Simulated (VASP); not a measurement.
# MgSi31 (a cell with a defect) in VASP: a series of runs

The runs below take MgSi31 (a cell with a defect) through single point, with PBE.

Program: VASP 6.6.1. These are calculated values, not measurements. Logs are shortened: lines on timing, memory, paths and dates and some standing lists are left out, and cuts for length are marked.

## 1. The cell of the first run

The cell holds a defect, 32 atoms: a = 9.474 Å, b = 9.474 Å, c = 9.474 Å, α = 109.47°, β = 109.47°, γ = 109.47°.

## 2. Single point, PBE

Contents of INCAR:

```
SYSTEM = MgSi31
PREC = Accurate ; ENCUT = 520
EDIFF = 1E-6 ; ISMEAR = -1
SIGMA = 0.01 ; LREAL = Auto
LASPH = .True. ; NELM = 120
ALGO = Normal ; ISIF = 2
LWAVE = .False. ; LCHARG = .False.
GGA = PE ; NELECT = 124.0
NBANDS = 85 ; GGA_COMPAT = .False.
```

Contents of KPOINTS:

```
Automatic mesh
0
Gamma
  1 1 1
  0.25 0.25 0.25
```

Contents of POSCAR:

```
MgSi31
1.0
   -5.4697269702      5.4697269702      5.4697269702
    5.4697269702     -5.4697269702      5.4697269702
    5.4697269702      5.4697269702     -5.4697269702
Si Mg
31 1
Direct
    0.0013994081      0.0009318903      0.2528745296
    0.0013381094      0.2536658644      0.0002707377
   -0.0042661057      0.4988728623      0.7495609811
   -0.0042466284      0.7506736457      0.4984250529
    0.2532036343      0.0038733251      0.0032862662
    0.2479072775      0.2473982549      0.7464404010
    0.2086327977      0.5003689956      0.4992594474
    0.2479623783      0.7478786222      0.2469770607
    0.4994456186     -0.0006478241      0.7531892566
    0.4981595732      0.2256390735      0.5029296603
    0.4971911625      0.5031016621      0.2228211808
    0.4993433791      0.7539274226     -0.0012679945
    0.7498075519     -0.0018329562      0.4984443680
    0.7445012430      0.2499134259      0.2494478287
    0.7494318257      0.4988041418     -0.0024112942
    0.7851036666      0.7873572858      0.7869822048
   -0.0011057633      0.0002505545      0.4995675510
   -0.0072122666      0.2434672017      0.2427968673
   -0.0009616330      0.5005712232     -0.0003410657
    0.0049965573      0.7508811772      0.7502413075
    0.2462498189     -0.0038291667      0.2468196354
    0.2456253901      0.2468416046     -0.0056219951
    0.2507735294      0.5000332937      0.7556000178
    0.2504126483      0.7566363767      0.4993742394
    0.4990467898      0.0004693230     -0.0002893307
    0.4988972513      0.2468595767      0.7542638901
    0.4988719977      0.7553571458      0.2465911617
    0.7484605183      0.0054153838      0.7489573211
    0.7509210224      0.2479835532      0.4994631408
    0.7510086618      0.5000978418      0.2481215169
    0.7483914324      0.7495189181      0.0050376412
    0.5031229401      0.4999297545      0.4984618382
```

Potentials or basis: VASP PAW PBE potentials, release 64 (Si, Mg).

Run with:

```
> cat potpaw_PBE.64/Si/POTCAR potpaw_PBE.64/Mg/POTCAR > POTCAR
> mpirun -np 1 vasp_std > vasp.out
```

OUTCAR:

```text
SYSTEM = MgSi31
   PREC = Accurate
   ENCUT = 520
   EDIFF = 1E-6
   ISMEAR = -1
   LREAL = Auto
   LASPH = .True.
   NELM = 120
   ISIF = 2
   GGA = PE
   NELECT = 124.0

 ion  position               nearest neighbor table
   1  0.001  0.001  0.253-  17 2.35  21 2.35  18 2.36  31 2.38
   2  0.001  0.254  0.000-  19 2.35  22 2.36  18 2.36  28 2.38
   3  0.996  0.499  0.750-  19 2.35  29 2.36  20 2.36  23 2.39
   4  0.996  0.751  0.498-  17 2.35  30 2.36  20 2.36  24 2.39
   5  0.253  0.004  0.003-  25 2.35  21 2.35  22 2.36  20 2.38
   6  0.248  0.247  0.746-  17 2.35  26 2.36  23 2.36  22 2.36
[... 24 lines left out ...]
  31  0.748  0.750  0.005-  16 2.33  12 2.35  15 2.36   1 2.38
  32  0.503  0.500  0.498-  10 2.60  11 2.60  16 2.71   7 2.79

  LATTYP: Found a body centered cubic cell.
 ALAT       =    10.9394539404

  Lattice vectors:

 A1 = (  -5.4697269702,   5.4697269702,   5.4697269702)
 A2 = (   5.4697269702,  -5.4697269702,   5.4697269702)
 A3 = (   5.4697269702,   5.4697269702,  -5.4697269702)

Analysis of symmetry for initial positions (statically):
=====================================================================
 Subroutine PRICEL returns:
 Original cell was already a primitive cell.

 Routine SETGRP: Setting up the symmetry group for a
 body centered cubic supercell.

 Subroutine GETGRP returns: Found  1 space group operations
 (whereof  1 operations were pure point group operations)
 out of a pool of 48 trial point group operations.

The static configuration has the point symmetry C_1 .

Analysis of symmetry for dynamics (positions and initial velocities):
=====================================================================
 Subroutine PRICEL returns:
 Original cell was already a primitive cell.

 Routine SETGRP: Setting up the symmetry group for a
 body centered cubic supercell.

 Subroutine GETGRP returns: Found  1 space group operations
 (whereof  1 operations were pure point group operations)
 out of a pool of 48 trial point group operations.

The dynamic configuration has the point symmetry C_1 .

 Subroutine INISYM returns: Found  1 space group operations
 (whereof  1 operations are pure point group operations),
 and found     1 'primitive' translations

----------------------------------------------------------------------------------------

                                     Primitive cell

  volume of cell :     654.5713
[... 129 lines left out ...]
   IBRION =     -1    ionic relax: 0-MD 1-quasi-New 2-CG
   NFREE  =      0    steps in history (QN), initial steepest desc. (CG)
   ISIF   =      2    stress and relaxation
   ISYM   =      2    0-nonsym 1-usesym 2-fastsym
   POTIM  = 0.5000    time-step for ionic-motion
   TEBEG  =    0.0;   TEEND  =   0.0 temperature during run
   PSTRESS=    0.0 pullay stress
   NELECT =     124.0000    total number of electrons
   NUPDOWN=      -1.0000    fix difference up-down
   EMIN   =  10.00;   EMAX   =-10.00  energy-range for DOS
   EFERMI =   0.00;   METHOD = LEGACY
   ISMEAR =    -1;   SIGMA  =   0.01  broadening in eV -4-tet -1-fermi 0-gaus
   EFERMI_NEDOS =   21; number of points for ismear=-14 and -15
   IALGO  =     38    algorithm
   IMIX   =      4    mixing-type and parameters
     AMIX     =   0.40;   BMIX     =  1.00
     AMIX_MAG =   1.60;   BMIX_MAG =  1.00
  volume/ion in A,a.u.               =      20.46       138.04
  Fermi-wavevector in a.u.,A,eV,Ry     =   0.940221  1.776759 12.027750  0.884015
  Thomas-Fermi vector in A             =   2.067611
   LORBIT       =      0    0 simple, 1 ext, 2 COOP (PROOUT), +10 PAW based schemes
   GGA     = PE    functional components
   LHFCALC =     F    Hartree Fock is set to
   AEXX    =    0.0000 exact exchange contribution
   IVDW    =     0    specifies the selected vdW correction
   LEPSILON=     F    determine dielectric tensor
   LRPA    =     F    only Hartree local field effects (RPA)
 non-spin polarized calculation
  energy-cutoff  :      520.00
  volume of cell :      654.57
 maximum number of plane-waves:     17604
 NGX is ok and might be reduce to    70
   NGX = 35   NGY = 35   NGZ = 35

 number of electron     124.0000002 magnetization

 Free energy of the ion-electron system (eV)
  ---------------------------------------------------
  ext. energy  EPLUGINS =         0.00000000
  ---------------------------------------------------
  free energy    TOTEN  =      -175.87994988 eV

  energy without entropy =     -175.85249562  energy(sigma->0) =     -175.86622275

 E-fermi :   5.6167     XC(G=0):  -9.2319

 val. band max:        5.6078459776   @ k =   0.2500   0.2500   0.2500
 cond. band min:       5.6285951829   @ k =   0.2500   0.2500   0.2500
 fundamental gap:      0.0207492053
 Fermi energy:         5.6166804798

 k-point     1 :       0.2500    0.2500    0.2500
  band No.  band energies     occupation
      1      -5.5896      2.00000
      2      -5.5712      2.00000
      3      -5.5419      2.00000
      4      -5.2595      2.00000
      5      -3.7462      2.00000
      6      -3.7068      2.00000
[... 66 lines left out ...]
     73       7.2242      0.00000
     74       7.2401      0.00000
 [bands above 74 left out]

------------------------ aborting loop because EDIFF is reached ----------------------------------------

  FORCE on cell =-STRESS in cart. coord.  units (eV):
  Direction    XX          YY          ZZ          XY          YZ          ZX
  --------------------------------------------------------------------------------------
  -------------------------------------------------------------------------------------
  Total      -12.7342964    -10.0005232    -10.6385221      0.5444687     -3.1724274      0.7641450
  in kB      -31.1694114    -24.4780246    -26.0396382      1.3326822     -7.7650693      1.8703781
  external PRESSURE =     -27.2290247 kB  Pullay stress =       0.0000000 kB

 VOLUME and BASIS-vectors are now :
 -----------------------------------------------------------------------------
  energy-cutoff  :      520.00
  volume of cell :      654.57
      direct lattice vectors                 reciprocal lattice vectors
    -5.469726970  5.469726970  5.469726970     0.000000000  0.091412241  0.091412241
     5.469726970 -5.469726970  5.469726970     0.091412241  0.000000000  0.091412241
     5.469726970  5.469726970 -5.469726970     0.091412241  0.091412241  0.000000000

 POSITION                                       TOTAL-FORCE (eV/Angst)
 -----------------------------------------------------------------------------------
      1.38060      1.38571     -1.37040         0.001551     -0.003430      0.001525
      1.38164     -1.37868      1.39332         0.000442      0.000233     -0.002477
      1.38220      6.81759      4.07520        -0.000067      0.003792     -0.000433
      1.38573      4.06677      6.82623        -0.001176      0.000285      0.002023
     -1.34579      1.38174      1.38817         0.004349     -0.002583      0.001165
      4.08004      4.08561     -1.37364         0.000094     -0.000615      0.000605
[... 24 lines left out ...]
      0.03372      0.02139      8.16561        -0.002060     -0.001223     -0.000383
      2.70898      2.74392      2.75997         0.007953     -0.000259     -0.006987
 -----------------------------------------------------------------------------------
    total drift:                                0.002071      0.019403      0.005088

  FREE ENERGIE OF THE ION-ELECTRON SYSTEM (eV)
  ---------------------------------------------------
  free  energy   TOTEN  =      -175.8799498752 eV

  energy  without entropy=     -175.8524956161  energy(sigma->0) =     -175.86622275
```

It took 2.7 min on 1 thread of Intel Xeon 8481C, shared host; peak memory 0.69 GiB.

Results:

| Item | Value |
| --- | --- |
| Free energy | -175.8799 eV |
| Largest force | 0.011 eV/Å |

Forces on the atoms (eV/Å):
```
Si   0.002 -0.003  0.002
Si   0.000  0.000 -0.002
Si   0.000  0.004  0.000
Si  -0.001  0.000  0.002
Si   0.004 -0.003  0.001
Si   0.000 -0.001  0.001
Si   0.003  0.002 -0.003
Si  -0.001  0.001  0.000
Si  -0.001  0.000  0.001
Si   0.000  0.003  0.001
Si   0.002  0.005  0.008
Si   0.003  0.001 -0.002
Si   0.001  0.000 -0.001
Si   0.001  0.001  0.001
Si   0.001  0.002  0.001
Si  -0.006 -0.001  0.004
Si  -0.001  0.001 -0.002
Si  -0.003  0.001 -0.001
Si  -0.001 -0.003 -0.001
Si  -0.008 -0.003 -0.002
Si   0.000  0.002 -0.003
Si   0.001 -0.001 -0.001
Si   0.003  0.000 -0.002
Si   0.001 -0.001  0.000
Si   0.000  0.002 -0.002
Si   0.002  0.000  0.000
Si  -0.003 -0.003  0.003
Si  -0.003  0.000 -0.003
Si   0.000 -0.001  0.007
Si  -0.002 -0.004  0.001
Si  -0.002 -0.001  0.000
Mg   0.008  0.000 -0.007
```

Levels at points of the mesh, in eV from the Fermi level:
```tsv
k point	band 58	band 59	band 60	band 61	band 62	band 63	band 64	band 65	band 66	band 67
(0.25, 0.25, 0.25)	-0.95	-0.89	-0.88	-0.86	-0.01	0.01	0.03	1.34	1.37	1.38
```

Caveat: the k points lie up to 0.81 Å⁻¹ apart, too coarse for converged energies, forces and pressures; the cell carries a net charge on a neutralising background, which shifts energy and pressure; the cell is charged against a uniform background, so pressure and absolute levels hang on convention.

## 3. Single point, PBE

Contents of INCAR:

```
SYSTEM = MgSi31
PREC = Accurate ; ENCUT = 520
EDIFF = 1E-6 ; ISMEAR = -1
SIGMA = 0.01 ; LREAL = Auto
LASPH = .TRUE. ; NELM = 120
ALGO = Normal ; ISIF = 2
LWAVE = .FALSE. ; LCHARG = .FALSE.
GGA = PE ; NELECT = 125.0
NBANDS = 85 ; GGA_COMPAT = .FALSE.
```

KPOINTS is that of step 2.

Contents of POSCAR:

```
MgSi31
1.0
   -5.4697269702      5.4697269702      5.4697269702
    5.4697269702     -5.4697269702      5.4697269702
    5.4697269702      5.4697269702     -5.4697269702
Si Mg
31 1
Direct
    0.0016134268      0.0013786840      0.2534047066
    0.0011516977      0.2539609850      0.0028872762
   -0.0040529382      0.4981000661      0.7509074563
   -0.0026849316      0.7514032787      0.5001580937
    0.2499916042     -0.0015004263      0.0003755322
    0.2478587920      0.2476118216      0.7457296208
    0.2270400242      0.5028041583      0.5032748013
    0.2463726622      0.7445226568      0.2481410720
    0.4985901063     -0.0017184694      0.7502007579
    0.4986968950      0.2239654789      0.4949905903
    0.4999824727      0.4958898636      0.2175662655
    0.4985612746      0.7492373409     -0.0010972402
    0.7515683342     -0.0028644435      0.5003092735
    0.7477056094      0.2473682794      0.2493044068
    0.7505544810      0.4982324611     -0.0036920681
    0.7743723288      0.7785857272      0.7776980310
   -0.0009674991     -0.0010794508      0.4995933474
   -0.0023574533      0.2476696785      0.2486898807
   -0.0007170915      0.4991911902     -0.0003238026
    0.0000955300      0.7478744566      0.7488823232
    0.2449663111     -0.0086973588      0.2457302261
    0.2436589971      0.2434600713     -0.0067202275
    0.2457647867      0.4988461736      0.7537505990
    0.2460251911      0.7528205214      0.5000094161
    0.4989440415     -0.0011083393     -0.0003364028
    0.4988887409      0.2485243886      0.7503302683
    0.4988905068      0.7515941816      0.2514973463
    0.7520397909      0.0070986443      0.7531301700
    0.7523849013      0.2453214769      0.4995951465
    0.7547389368      0.4986044525      0.2475306252
    0.7508392793      0.7507388885      0.0059399781
    0.4994896452      0.4994338598      0.4998896444
```

Potentials or basis: VASP PAW PBE potentials, release 64 (Si, Mg).

Run with:

```
> cat potpaw_PBE.64/Si/POTCAR potpaw_PBE.64/Mg/POTCAR > POTCAR
> mpirun -np 1 vasp_std > vasp.out
```

Wall time 3 min (1 thread of Intel Xeon 8481C, shared host); peak memory 0.67 GiB.

The run converged. Its results:

```
Free energy   : -170.2716 eV
Largest force : 0.027 eV/Å
```

Forces on the atoms (eV/Å):
```
Si   0.004  0.003 -0.012
Si  -0.001 -0.001 -0.001
Si   0.004  0.005  0.001
Si  -0.001 -0.001  0.001
Si  -0.001  0.000  0.001
Si  -0.001  0.002 -0.015
Si   0.014 -0.009 -0.012
Si  -0.003  0.000 -0.002
Si  -0.002  0.003  0.003
Si  -0.016  0.014 -0.018
Si   0.012  0.006 -0.017
Si   0.005  0.008 -0.003
Si   0.003  0.000  0.001
Si   0.003  0.001 -0.002
Si   0.004  0.007 -0.004
Si   0.001  0.009 -0.011
Si  -0.002  0.002  0.005
Si  -0.013  0.006  0.005
Si  -0.001 -0.003 -0.006
Si  -0.002  0.000  0.000
Si   0.008 -0.003  0.008
Si  -0.007 -0.008  0.014
Si  -0.004 -0.002  0.006
Si  -0.001  0.000  0.003
Si  -0.002  0.000 -0.003
Si   0.005 -0.007  0.009
Si  -0.003 -0.008  0.008
Si   0.001 -0.008  0.003
Si   0.002 -0.003  0.004
Si  -0.006 -0.004  0.010
Si   0.001 -0.002  0.011
Mg  -0.002 -0.006  0.012
```

Levels at points of the mesh, in eV from the Fermi level:
```
           k point  band 58  band 59  band 60  band 61  band 62  band 63  band 64  band 65  band 66  band 67
(0.25, 0.25, 0.25)    -0.92    -0.89    -0.88    -0.88    -0.03     0.01     0.01     1.36     1.37     1.38
```

Caveat: the k points lie up to 0.81 Å⁻¹ apart, too coarse for converged energies and pressures of a metal; the cell carries a net charge on a neutralising background, which shifts energy and pressure; the cell is charged against a uniform background, so pressure and absolute levels hang on convention; an odd number of electrons without spin polarisation forces a metal; a magnetic or distorted state may lie lower.
